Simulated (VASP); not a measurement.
# TiO2 (Anatase): X-ray absorption with a core hole, part 3 of 4

Wanted: the near-edge structure of TiO2 (Anatase). The cell is of the anatase type, one of the forms listed for this formula. The start is a cell from a database of measured crystal structures.

VASP 6.6.1, plane waves and PAW; the level of theory is named at each step.

Still holding for the runs below: This run has no spin polarisation, although Ti can carry a moment.

So far. Step 2 (Relaxation): At PBE, with these data sets, the largest force is down to 0.0010 eV/Å.

**4. K edge, Wyckoff site O e, full hole**

This step: supercell core-hole method, LDA, full hole, no spin polarisation; plane waves and PAW (O, Ti_sv, O) (VASP 6.6.1).

One core electron is taken from the first atom, which POSCAR lists as a species of its own, and NELECT stays that of the neutral valence shell, so the cell is charged against a background. NBANDS covers the range above the edge. The first density still holds the charge taken from the core, which is what the BRMIX lines of the log report.

INCAR reads:

```
SYSTEM = TiO2
PREC = Accurate
ENCUT = 400
EDIFF = 1E-06
NELM = 100
ISMEAR = 0
SIGMA = 0.05
LREAL = Auto
ALGO = Normal
GGA = CA
NBANDS = 760
LASPH = .TRUE.
LWAVE = .FALSE.
LCHARG = .FALSE.
ICORELEVEL = 2
CLNT = 1
CLN = 1
CLL = 0
CLZ = 1
CH_LSPEC = .TRUE.
CH_NEDOS = 1500
CH_SIGMA = 0.5
NELECT = 576
```

POSCAR reads:

```
TiO2
1.0
   -3.7842000000      3.7842000000      9.5146000000
    3.7842000000     -3.7842000000      9.5146000000
    5.6763000000      5.6763000000    -14.2719000000
O Ti O
1 24 47
Direct
    0.1044752539      0.1044752539      0.0000000000
    0.0000000000      0.0000000000      0.0000000000
    0.0000000000      0.0000000000      0.3333333333
    0.0000000000      0.0000000000      0.6666666667
    0.0000000000      0.5000000000      0.0000000000
    0.0000000000      0.5000000000      0.3333333333
    0.0000000000      0.5000000000      0.6666666667
    0.5000000000      0.0000000000      0.0000000000
    0.5000000000      0.0000000000      0.3333333333
    0.5000000000      0.0000000000      0.6666666667
    0.5000000000      0.5000000000      0.0000000000
    0.5000000000      0.5000000000      0.3333333333
    0.5000000000      0.5000000000      0.6666666667
    0.3750000000      0.1250000000      0.1666666667
    0.3750000000      0.1250000000      0.5000000000
    0.3750000000      0.1250000000      0.8333333333
    0.3750000000      0.6250000000      0.1666666667
    0.3750000000      0.6250000000      0.5000000000
    0.3750000000      0.6250000000      0.8333333333
    0.8750000000      0.1250000000      0.1666666667
    0.8750000000      0.1250000000      0.5000000000
    0.8750000000      0.1250000000      0.8333333333
    0.8750000000      0.6250000000      0.1666666667
    0.8750000000      0.6250000000      0.5000000000
    0.8750000000      0.6250000000      0.8333333333
    0.1044752539      0.1044752539      0.3333333333
    0.1044752539      0.1044752539      0.6666666667
    0.1044752539      0.6044752539      0.0000000000
    0.1044752539      0.6044752539      0.3333333333
    0.1044752539      0.6044752539      0.6666666667
    0.6044752539      0.1044752539      0.0000000000
    0.6044752539      0.1044752539      0.3333333333
    0.6044752539      0.1044752539      0.6666666667
    0.6044752539      0.6044752539      0.0000000000
    0.6044752539      0.6044752539      0.3333333333
    0.6044752539      0.6044752539      0.6666666667
    0.4794752539      0.2294752539      0.1666666667
    0.4794752539      0.2294752539      0.5000000000
    0.4794752539      0.2294752539      0.8333333333
    0.4794752539      0.7294752539      0.1666666667
    0.4794752539      0.7294752539      0.5000000000
    0.4794752539      0.7294752539      0.8333333333
    0.9794752539      0.2294752539      0.1666666667
    0.9794752539      0.2294752539      0.5000000000
    0.9794752539      0.2294752539      0.8333333333
    0.9794752539      0.7294752539      0.1666666667
    0.9794752539      0.7294752539      0.5000000000
    0.9794752539      0.7294752539      0.8333333333
    0.2705247461      0.0205247461      0.1666666667
    0.2705247461      0.0205247461      0.5000000000
    0.2705247461      0.0205247461      0.8333333333
    0.2705247461      0.5205247461      0.1666666667
    0.2705247461      0.5205247461      0.5000000000
    0.2705247461      0.5205247461      0.8333333333
    0.7705247461      0.0205247461      0.1666666667
    0.7705247461      0.0205247461      0.5000000000
    0.7705247461      0.0205247461      0.8333333333
    0.7705247461      0.5205247461      0.1666666667
    0.7705247461      0.5205247461      0.5000000000
    0.7705247461      0.5205247461      0.8333333333
    0.3955247461      0.3955247461      0.0000000000
    0.3955247461      0.3955247461      0.3333333333
    0.3955247461      0.3955247461      0.6666666667
    0.3955247461      0.8955247461      0.0000000000
    0.3955247461      0.8955247461      0.3333333333
    0.3955247461      0.8955247461      0.6666666667
    0.8955247461      0.3955247461      0.0000000000
    0.8955247461      0.3955247461      0.3333333333
    0.8955247461      0.3955247461      0.6666666667
    0.8955247461      0.8955247461      0.0000000000
    0.8955247461      0.8955247461      0.3333333333
    0.8955247461      0.8955247461      0.6666666667
```

KPOINTS reads:

```
Automatic mesh
0
Gamma
2 2 2
0 0 0
```

Potentials, in the order of the species: O, Ti_sv and O (PBE family, release 64).

The run is started by

```bash
> mpirun -np 8 vasp_std
```

What it wrote:

```text
[banner, memory and clock lines left out]
running    8 mpi-ranks, on    1 nodes
 distrk:  each k-point on    8 cores,    1 groups
 distr:  one band on    1 cores,    8 groups

 POSCAR found type information on POSCAR O TiO
 POSCAR found :  3 types and      72 ions
 [... a notice as in an earlier step ...]

 [... a notice as in an earlier step ...]

 LDA part: xc-table for (Slater(with rela. corr.)+CA(PZ))
 , standard interpolation
 POSCAR, INCAR and KPOINTS ok, starting setup
 FFT: planning ... GRIDC
 FFT: planning ... GRID_SOFT
 FFT: planning ... GRID
 WAVECAR not read
 entering main loop
       N       E                     dE             d eps       ncg     rms          rms(c)
DAV:   1     0.656296247773E+04    0.65630E+04   -0.17108E+05 12160   0.754E+02
DAV:   2    -0.235198251673E+02   -0.65865E+04   -0.58351E+04 12160   0.261E+02
DAV:   3    -0.975361177463E+03   -0.95184E+03   -0.90925E+03 13744   0.107E+02
DAV:   4    -0.105770938082E+04   -0.82348E+02   -0.79642E+02 17896   0.251E+01
DAV:   5    -0.106038525640E+04   -0.26759E+01   -0.26710E+01 13656   0.478E+00BRMIX: very serious problems
 the old and the new charge density differ
 old charge density:   577.00000 new  575.99998
    0.113E+02
DAV:   6    -0.863703141794E+03    0.19668E+03   -0.13041E+02 16416   0.463E+01    0.386E+01
DAV:   7    -0.858185022586E+03    0.55181E+01   -0.67531E+01 14928   0.168E+01    0.338E+01
DAV:   8    -0.853829289592E+03    0.43557E+01   -0.37590E+00 15624   0.604E+00    0.140E+01
DAV:   9    -0.853663215764E+03    0.16607E+00   -0.20814E+00 13936   0.208E+00    0.333E+00
DAV:  10    -0.853642434891E+03    0.20781E-01   -0.12385E-01 14224   0.119E+00    0.158E+00
DAV:  11    -0.853642311777E+03    0.12311E-03   -0.54554E-02 13184   0.508E-01    0.110E+00
DAV:  12    -0.853631692925E+03    0.10619E-01   -0.16702E-02 14296   0.427E-01    0.480E-01
DAV:  13    -0.853630207129E+03    0.14858E-02   -0.29345E-03 14264   0.146E-01    0.154E-01
DAV:  14    -0.853630165584E+03    0.41544E-04   -0.50674E-04 16176   0.593E-02    0.944E-02
DAV:  15    -0.853630114749E+03    0.50835E-04   -0.13220E-04 13640   0.305E-02    0.273E-02
DAV:  16    -0.853630109258E+03    0.54913E-05   -0.18857E-05 13840   0.835E-03    0.101E-02
DAV:  17    -0.853630108583E+03    0.67517E-06   -0.29186E-06 13688   0.433E-03
   1 F= -.85363011E+03 E0= -.85363011E+03  d E =-.226085E-30
 Starting Core_Hole_Spec
 Ending Core_Hole_Spec
```

Run time: 43 min. Hardware: 8 MPI ranks of Intel Xeon 6975P-C (Granite Rapids), shared host; peak memory 4.3 GiB.

OUTCAR, selected parts (step 4):

```text
NELECT = 576

 ion  position               nearest neighbor table
   1  0.104  0.104  0.000-  14 1.93  22 1.93   2 1.99
   2  0.000  0.000  0.000-  48 1.93  49 1.93  43 1.93  57 1.93   1 1.99  70 1.99
   3  0.000  0.000  0.333-  55 1.93  46 1.93  50 1.93  44 1.93  26 1.99  71 1.99
   4  0.000  0.000  0.667-  45 1.93  51 1.93  47 1.93  56 1.93  27 1.99  72 1.99
   5  0.000  0.500  0.000-  45 1.93  52 1.93  46 1.93  60 1.93  28 1.99  67 1.99
   6  0.000  0.500  0.333-  58 1.93  43 1.93  53 1.93  47 1.93  29 1.99  68 1.99
   7  0.000  0.500  0.667-  48 1.93  54 1.93  44 1.93  59 1.93  30 1.99  69 1.99
   8  0.500  0.000  0.000-  42 1.93  55 1.93  51 1.93  37 1.93  31 1.99  64 1.99
   9  0.500  0.000  0.333-  49 1.93  40 1.93  56 1.93  38 1.93  32 1.99  65 1.99
  10  0.500  0.000  0.667-  39 1.93  57 1.93  41 1.93  50 1.93  33 1.99  66 1.99
  11  0.500  0.500  0.000-  39 1.93  58 1.93  54 1.93  40 1.93  34 1.99  61 1.99
  12  0.500  0.500  0.333-  52 1.93  37 1.93  59 1.93  41 1.93  35 1.99  62 1.99
  13  0.500  0.500  0.667-  42 1.93  60 1.93  38 1.93  53 1.93  36 1.99  63 1.99
  14  0.375  0.125  0.167-  32 1.93  62 1.93   1 1.93  64 1.93  37 1.99  49 1.99
  15  0.375  0.125  0.500-  26 1.93  63 1.93  33 1.93  65 1.93  38 1.99  50 1.99
  16  0.375  0.125  0.833-  66 1.93  27 1.93  61 1.93  31 1.93  39 1.99  51 1.99
  17  0.375  0.625  0.167-  35 1.93  65 1.93  28 1.93  61 1.93  40 1.99  52 1.99
  18  0.375  0.625  0.500-  29 1.93  66 1.93  62 1.93  36 1.93  41 1.99  53 1.99
  19  0.375  0.625  0.833-  63 1.93  30 1.93  64 1.93  34 1.93  42 1.99  54 1.99
  20  0.875  0.125  0.167-  26 1.93  68 1.93  31 1.93  70 1.93  43 1.99  55 1.99
  21  0.875  0.125  0.500-  32 1.93  69 1.93  27 1.93  71 1.93  44 1.99  56 1.99
  22  0.875  0.125  0.833-  72 1.93  33 1.93  67 1.93   1 1.93  45 1.99  57 1.99
  23  0.875  0.625  0.167-  29 1.93  71 1.93  34 1.93  67 1.93  46 1.99  58 1.99
  24  0.875  0.625  0.500-  35 1.93  72 1.93  68 1.93  30 1.93  47 1.99  59 1.99
  25  0.875  0.625  0.833-  69 1.93  36 1.93  70 1.93  28 1.93  48 1.99  60 1.99
  26  0.104  0.104  0.333-  20 1.93  15 1.93   3 1.99
  27  0.104  0.104  0.667-  16 1.93  21 1.93   4 1.99
  28  0.104  0.604  0.000-  17 1.93  25 1.93   5 1.99
  29  0.104  0.604  0.333-  23 1.93  18 1.93   6 1.99
  30  0.104  0.604  0.667-  19 1.93  24 1.93   7 1.99
  31  0.604  0.104  0.000-  20 1.93  16 1.93   8 1.99
  32  0.604  0.104  0.333-  14 1.93  21 1.93   9 1.99
  33  0.604  0.104  0.667-  22 1.93  15 1.93  10 1.99
  34  0.604  0.604  0.000-  23 1.93  19 1.93  11 1.99
  35  0.604  0.604  0.333-  17 1.93  24 1.93  12 1.99
  36  0.604  0.604  0.667-  25 1.93  18 1.93  13 1.99
  37  0.479  0.229  0.167-  12 1.93   8 1.93  14 1.99
  38  0.479  0.229  0.500-  13 1.93   9 1.93  15 1.99
  39  0.479  0.229  0.833-  10 1.93  11 1.93  16 1.99
[...]
71  0.896  0.896  0.333-  23 1.93  21 1.93   3 1.99
  72  0.896  0.896  0.667-  22 1.93  24 1.93   4 1.99

The static configuration has the point symmetry C_1 .

 Found      8 irreducible k-points:

   k-points           NKPTS =      8   k-points in BZ     NKDIM =      8   number of bands    NBANDS=    760

 the core state eigenenergies are
   1-  1s   -568.4719
   2-  1s  -4860.0579  2s   -528.9688  2p   -436.2297
   3-  1s  -4859.4222  2s   -528.3725  2p   -435.6296
   4-  1s  -4859.5076  2s   -528.4582  2p   -435.7152
   5-  1s  -4859.4944  2s   -528.4453  2p   -435.7023
   6-  1s  -4859.4542  2s   -528.4038  2p   -435.6609
   7-  1s  -4859.4545  2s   -528.4043  2p   -435.6614
   8-  1s  -4859.4947  2s   -528.4455  2p   -435.7026
   9-  1s  -4859.5338  2s   -528.4811  2p   -435.7385
  10-  1s  -4859.5332  2s   -528.4803  2p   -435.7377
  11-  1s  -4859.3994  2s   -528.3505  2p   -435.6075
  12-  1s  -4859.5051  2s   -528.4562  2p   -435.7132
  13-  1s  -4859.4195  2s   -528.3702  2p   -435.6273
  14-  1s  -4860.0530  2s   -528.9697  2p   -436.2299
  15-  1s  -4859.4662  2s   -528.4165  2p   -435.6736
  16-  1s  -4859.4189  2s   -528.3694  2p   -435.6265
  17-  1s  -4859.4193  2s   -528.3700  2p   -435.6271
  18-  1s  -4859.4662  2s   -528.4172  2p   -435.6742
  19-  1s  -4859.4490  2s   -528.4000  2p   -435.6570
  20-  1s  -4859.4926  2s   -528.4416  2p   -435.6989
  21-  1s  -4859.4688  2s   -528.4187  2p   -435.6759
  22-  1s  -4860.0531  2s   -528.9697  2p   -436.2299
  23-  1s  -4859.4491  2s   -528.4002  2p   -435.6571
  24-  1s  -4859.4693  2s   -528.4199  2p   -435.6770
  25-  1s  -4859.4931  2s   -528.4423  2p   -435.6995
  26-  1s   -501.2861
  27-  1s   -501.2891
  28-  1s   -501.2940
  29-  1s   -501.3031
  30-  1s   -501.3031
  31-  1s   -501.2923
  32-  1s   -501.5537
  33-  1s   -501.5538
  34-  1s   -501.2668
  35-  1s   -501.2922
  36-  1s   -501.2892
  37-  1s   -501.5147
  38-  1s   -501.2992
  39-  1s   -501.2802
[...]
71-  1s   -501.2730
  72-  1s   -501.5349

 E-fermi :   3.4365

 k-point     1 :       0.0000    0.0000    0.0000
  band No.  band energies     occupation
    ...
    284       2.6709      2.00000
    285       2.9018      2.00000
    286       2.9470      2.00000
    287       3.0209      2.00000
    288       3.0333      2.00000
    289       4.9684      0.00000
    290       5.6177      0.00000
    291       5.6892      0.00000
    292       5.7038      0.00000
    293       5.7129      0.00000
    ...

 k-point     2 :       0.5000    0.0000   -0.0000
  band No.  band energies     occupation
    ...
    284       2.7330      2.00000
    285       2.7421      2.00000
    286       2.7760      2.00000
    287       2.8643      2.00000
    288       2.9462      2.00000
    289       5.5023      0.00000
    290       5.6023      0.00000
    291       5.6894      0.00000
    292       5.7159      0.00000
    293       5.7509      0.00000
    ...

  Total      -79.9601274    -73.8923000    -79.1279698     -0.0026647      0.0821683      0.0848324
  in kB     -156.7090622   -144.8170910   -155.0781664     -0.0052224      0.1610367      0.1662579
  external PRESSURE =    -152.2014399 kB  Pullay stress =       0.0000000 kB

 POSITION                                       TOTAL-FORCE (eV/Angst)
 -----------------------------------------------------------------------------------
      0.00000      0.00000      1.98808        -0.000467      0.000086      0.524386
      0.00000      0.00000      0.00000         0.002551      0.000290     -3.865314
      1.89210      1.89210     -4.75730         0.021207      0.011888     -0.026629
      3.78420      3.78420     -9.51460        -0.320553     -0.028935      0.454384
      1.89210     -1.89210      4.75730         0.348410     -0.085713      0.418179
      3.78420     -0.00000      0.00000         0.366379     -0.017467     -0.012222
      5.67630      1.89210     -4.75730        -0.418676      0.086847     -0.017453
     -1.89210      1.89210      4.75730        -0.348443      0.085673      0.422391
     -0.00000      3.78420      0.00000        -0.033113      0.599740     -0.353114
      1.89210      5.67630     -4.75730         0.085580     -0.668770     -0.347744
      0.00000      0.00000      9.51460        -0.002229     -0.000066     -0.041999
      1.89210      1.89210      4.75730         0.260050      0.065137      0.441968
      3.78420      3.78420     -0.00000         0.039258     -0.048150     -0.038486
      0.00000      1.89210      2.37865        -0.014008      3.890659      0.820938
      1.89210      3.78420     -2.37865         0.035999     -0.378158      0.028453
      3.78420      5.67630     -7.13595         0.077152     -0.023116      0.071154
      1.89210      0.00000      7.13595        -0.082639      0.006251      0.074534
      3.78420      1.89210      2.37865         0.443788      0.024566     -0.138932
      5.67630      3.78420     -2.37865        -0.460876      0.064070     -0.075789
     -1.89210      3.78420      7.13595         0.316369      0.005760     -0.334831
      0.00000      5.67630      2.37865        -0.037847      0.394698      0.138463
      1.89210      7.56840     -2.37865         0.016413     -3.890221      0.821817
      0.00000      1.89210     11.89325         0.458538     -0.064603     -0.075132
      1.89210      3.78420      7.13595        -0.441965     -0.041520     -0.028776
      3.78420      5.67630      2.37865        -0.311353      0.011205     -0.331486
      1.89210      1.89210     -2.76922        -0.026554     -0.003467     -0.154476
      3.78420      3.78420     -7.52652         0.006192     -0.071212     -0.295651
      1.89210     -1.89210      6.74538         0.016520     -0.069708     -0.258343
      3.78420     -0.00000      1.98808        -0.098058      0.022656     -0.179732
      5.67630      1.89210     -2.76922         0.101154     -0.027493     -0.191040
     -1.89210      1.89210      6.74538        -0.016838      0.069304     -0.260606
     -0.00000      3.78420      1.98808         0.003305     -1.003575      0.016855
      1.89210      5.67630     -2.76922        -0.007016      1.007343      0.027868
      0.00000      0.00000     11.50268        -0.000096     -0.000642     -0.152556
      1.89210      1.89210      6.74538         0.030229      0.062277     -0.281959
      3.78420      3.78420      1.98808        -0.010558      0.011969     -0.141170
      0.00000      1.89210      4.36673         0.017980     -0.174614     -0.710601
      1.89210      3.78420     -0.39057        -0.121002     -0.027517     -0.183504
[...]
-----------------------------------------------------------------------------------
    total drift:                                0.000023     -0.000018     -0.000420

  FREE ENERGIE OF THE ION-ELECTRON SYSTEM (eV)
  ---------------------------------------------------
  free  energy   TOTEN  =      -853.6301085829 eV

  energy  without entropy=     -853.6301085829  energy(sigma->0) =     -853.63010858

[... 6 parts as in an earlier step ...]

[... 4 further parts left out ...]
```

Numbers from this step:

| Item | Value |
| --- | --- |
| free energy (TOTEN) | -853.6301 eV |
| Fermi energy | 3.437 eV |

The imaginary dielectric function times 10^5 has structure finer than the step of the table below, so its rows give means over 1 eV, whole bins alone (the curve runs from 514 to 559 eV). Peaks (eV: height): xx 520.6: 7.06, 528.4: 3.86, 534.2: 3.72, 540.8: 3.04, 550.9: 1.86; yy 520.8: 2.96, 523.4: 8.37, 533.4: 8.60, 541.0: 2.08; zz 520.7: 2.70, 523.1: 7.74, 528.6: 2.97, 534.7: 5.28, 540.4: 2.78, 551.0: 2.47.

Smoothed further by a Gaussian, to a width of roughly 1 to 1.2 eV in all; heights scale with one over the cell volume; the energy axis is the program's own, and the fall at its high end is where NBANDS ends. The imaginary dielectric function times 10^5 by photon energy; means over each step:

```
photon energy (eV)       xx      yy       zz
               516   1.2e-4       0   2.0e-4
               517  0.00489  2.2e-4  0.00812
               518  0.00927  5.3e-4   0.0147
               519    0.257   0.100    0.100
               520     4.01    1.59     1.55
               521     5.63    2.68     2.21
               522     1.43    2.19     2.18
               523    0.261    6.90     6.89
               524    0.301    5.37     3.78
               525    0.254    1.67     1.19
               526    0.605   0.346    0.687
               527     2.18   0.537     1.42
               528     3.53    1.02     2.55
               529     3.09    1.61     2.88
               530     2.11    1.64     2.04
               531     2.11    1.60     1.50
               532     2.14    3.44     2.01
               533     2.39    6.92     1.73
               534     3.51    6.70     4.19
               535     2.90    3.32     4.83
               536     1.57    1.83     2.44
               537    0.801   0.864     1.29
               538    0.991    1.02    0.993
               539     1.89    1.21     1.46
               540     2.57    1.53     2.58
               541     2.89    2.04     2.61
               542     2.41    1.78     1.95
               543     2.65    1.40     1.23
               544     2.08    1.30     1.45
               545     1.41    1.00     1.37
               546    0.985   0.837     1.51
               547    0.966   0.850     1.25
               548     1.59    1.43     1.45
               549     1.39    1.49     1.88
               550     1.54    1.44     2.04
               551     1.83    1.50     2.42
               552     1.29    1.43     1.98
               553    0.268   0.392    0.575
               554  0.00695  0.0107   0.0187
               555   1.3e-5  2.0e-5   4.2e-5
```

The smoothed xx curve reaches a tenth of its top at about 519 eV.

(Part 3 of 4 ends here.)

[Lines on the potential files, build, host, timing and source positions are cut from VASP's logs without a mark.]

[Logs are printed without paths, hosts, clocks, repeated set-up lines and the standing remarks that a program may print on its own settings, such as how far it seeks lower states.]

[Hosts, paths, dates, database ids (printed as entryN), source tags and the programs' standing remarks are cut or masked in the printed files.]
